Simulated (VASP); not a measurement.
# Sb7Pd4 (a cell with a defect): single point with PBE

Sb7Pd4 (a cell with a defect):

```xyz
11
Lattice="6.5316 0.0000 0.0000 0.0000 6.5316 0.0000 0.0000 0.0000 6.5316" Properties=species:S:1:pos:R:3 pbc="T T T"
Pd   -0.0110   -0.0066   -0.0085
Pd    3.2552   -0.0061    3.2561
Pd    3.2554    3.2602   -0.0081
Pd   -0.0103    3.2595    3.2577
Sb    2.4253    2.4010    2.4059
Sb    0.8486    4.1110    5.6933
Sb    5.6690    0.8241    4.1165
Sb    4.0857    4.1193    4.1094
Sb    5.6619    2.4075    0.8222
Sb    0.8409    5.6952    2.3982
Sb    3.2539   -0.0056    6.5225
```

| Item | Value |
| --- | --- |
| Program | VASP 6.6.1 |
| Task | single point |
| Functional | PBE |
| Potentials or basis | VASP PAW PBE potentials, release 64 (Pd, Sb) |
| Cutoff | 520 eV |
| k mesh | 2 × 2 × 2 |
| Occupations | fermi-dirac, width 0.1 eV |
| Spin | no spin polarisation |

The pressure is -2.3 GPa. The largest force is 0.013 eV/Å and the band gap on the k mesh is none (metal or under the smearing width).

Forces on the atoms (eV/Å):
```
Pd   0.001  0.000  0.000
Pd   0.001  0.000  0.000
Pd   0.000  0.000  0.000
Pd  -0.001  0.001  0.000
Sb  -0.010 -0.003 -0.008
Sb   0.002  0.007 -0.010
Sb  -0.008  0.009  0.002
Sb   0.010  0.003  0.007
Sb  -0.003 -0.007  0.009
Sb   0.007 -0.010 -0.003
Sb   0.000 -0.001  0.002
```

Stress tensor (GPa, compression positive):
```
-2.30  0.75 -0.75
 0.75 -2.30  0.75
-0.75  0.75 -2.30
```

Levels at points of the mesh, in eV from the Fermi level:
```csv
k point,band 34,band 35,band 36,band 37,band 38,band 39,band 40,band 41
"(0.00, 0.00, 0.00)",-1.33,-1.13,-1.13,-0.56,-0.07,-0.07,0.21,0.21
"(0.50, 0.00, 0.00)",-1.32,-1.08,-0.97,-0.22,-0.18,0.31,0.98,1.20
"(0.00, 0.50, 0.00)",-1.32,-1.08,-0.97,-0.22,-0.18,0.31,0.98,1.20
"(0.00, 0.00, 0.50)",-1.32,-1.08,-0.97,-0.22,-0.18,0.31,0.98,1.20
"(0.50, 0.50, 0.00)",-1.15,-0.51,-0.39,-0.28,0.39,1.23,1.71,1.87
"(0.00, 0.50, 0.50)",-1.15,-0.51,-0.39,-0.28,0.39,1.23,1.71,1.87
"(0.50, 0.00, 0.50)",-1.15,-0.51,-0.39,-0.28,0.39,1.23,1.71,1.87
"(0.50, 0.50, 0.50)",-0.43,-0.21,-0.21,0.04,0.06,0.06,0.08,1.53
```

Run time: 2.4 min on 1 thread of Intel(R) Xeon(R) Platinum 8488C (Sapphire Rapids), with other jobs on the host, peak memory 0.38 GiB.

Caveat: the k mesh is coarse (spacing up to 0.48 Å⁻¹), so the values aren't converged. Spin-orbit coupling is left out, which matters for the levels of Sb.
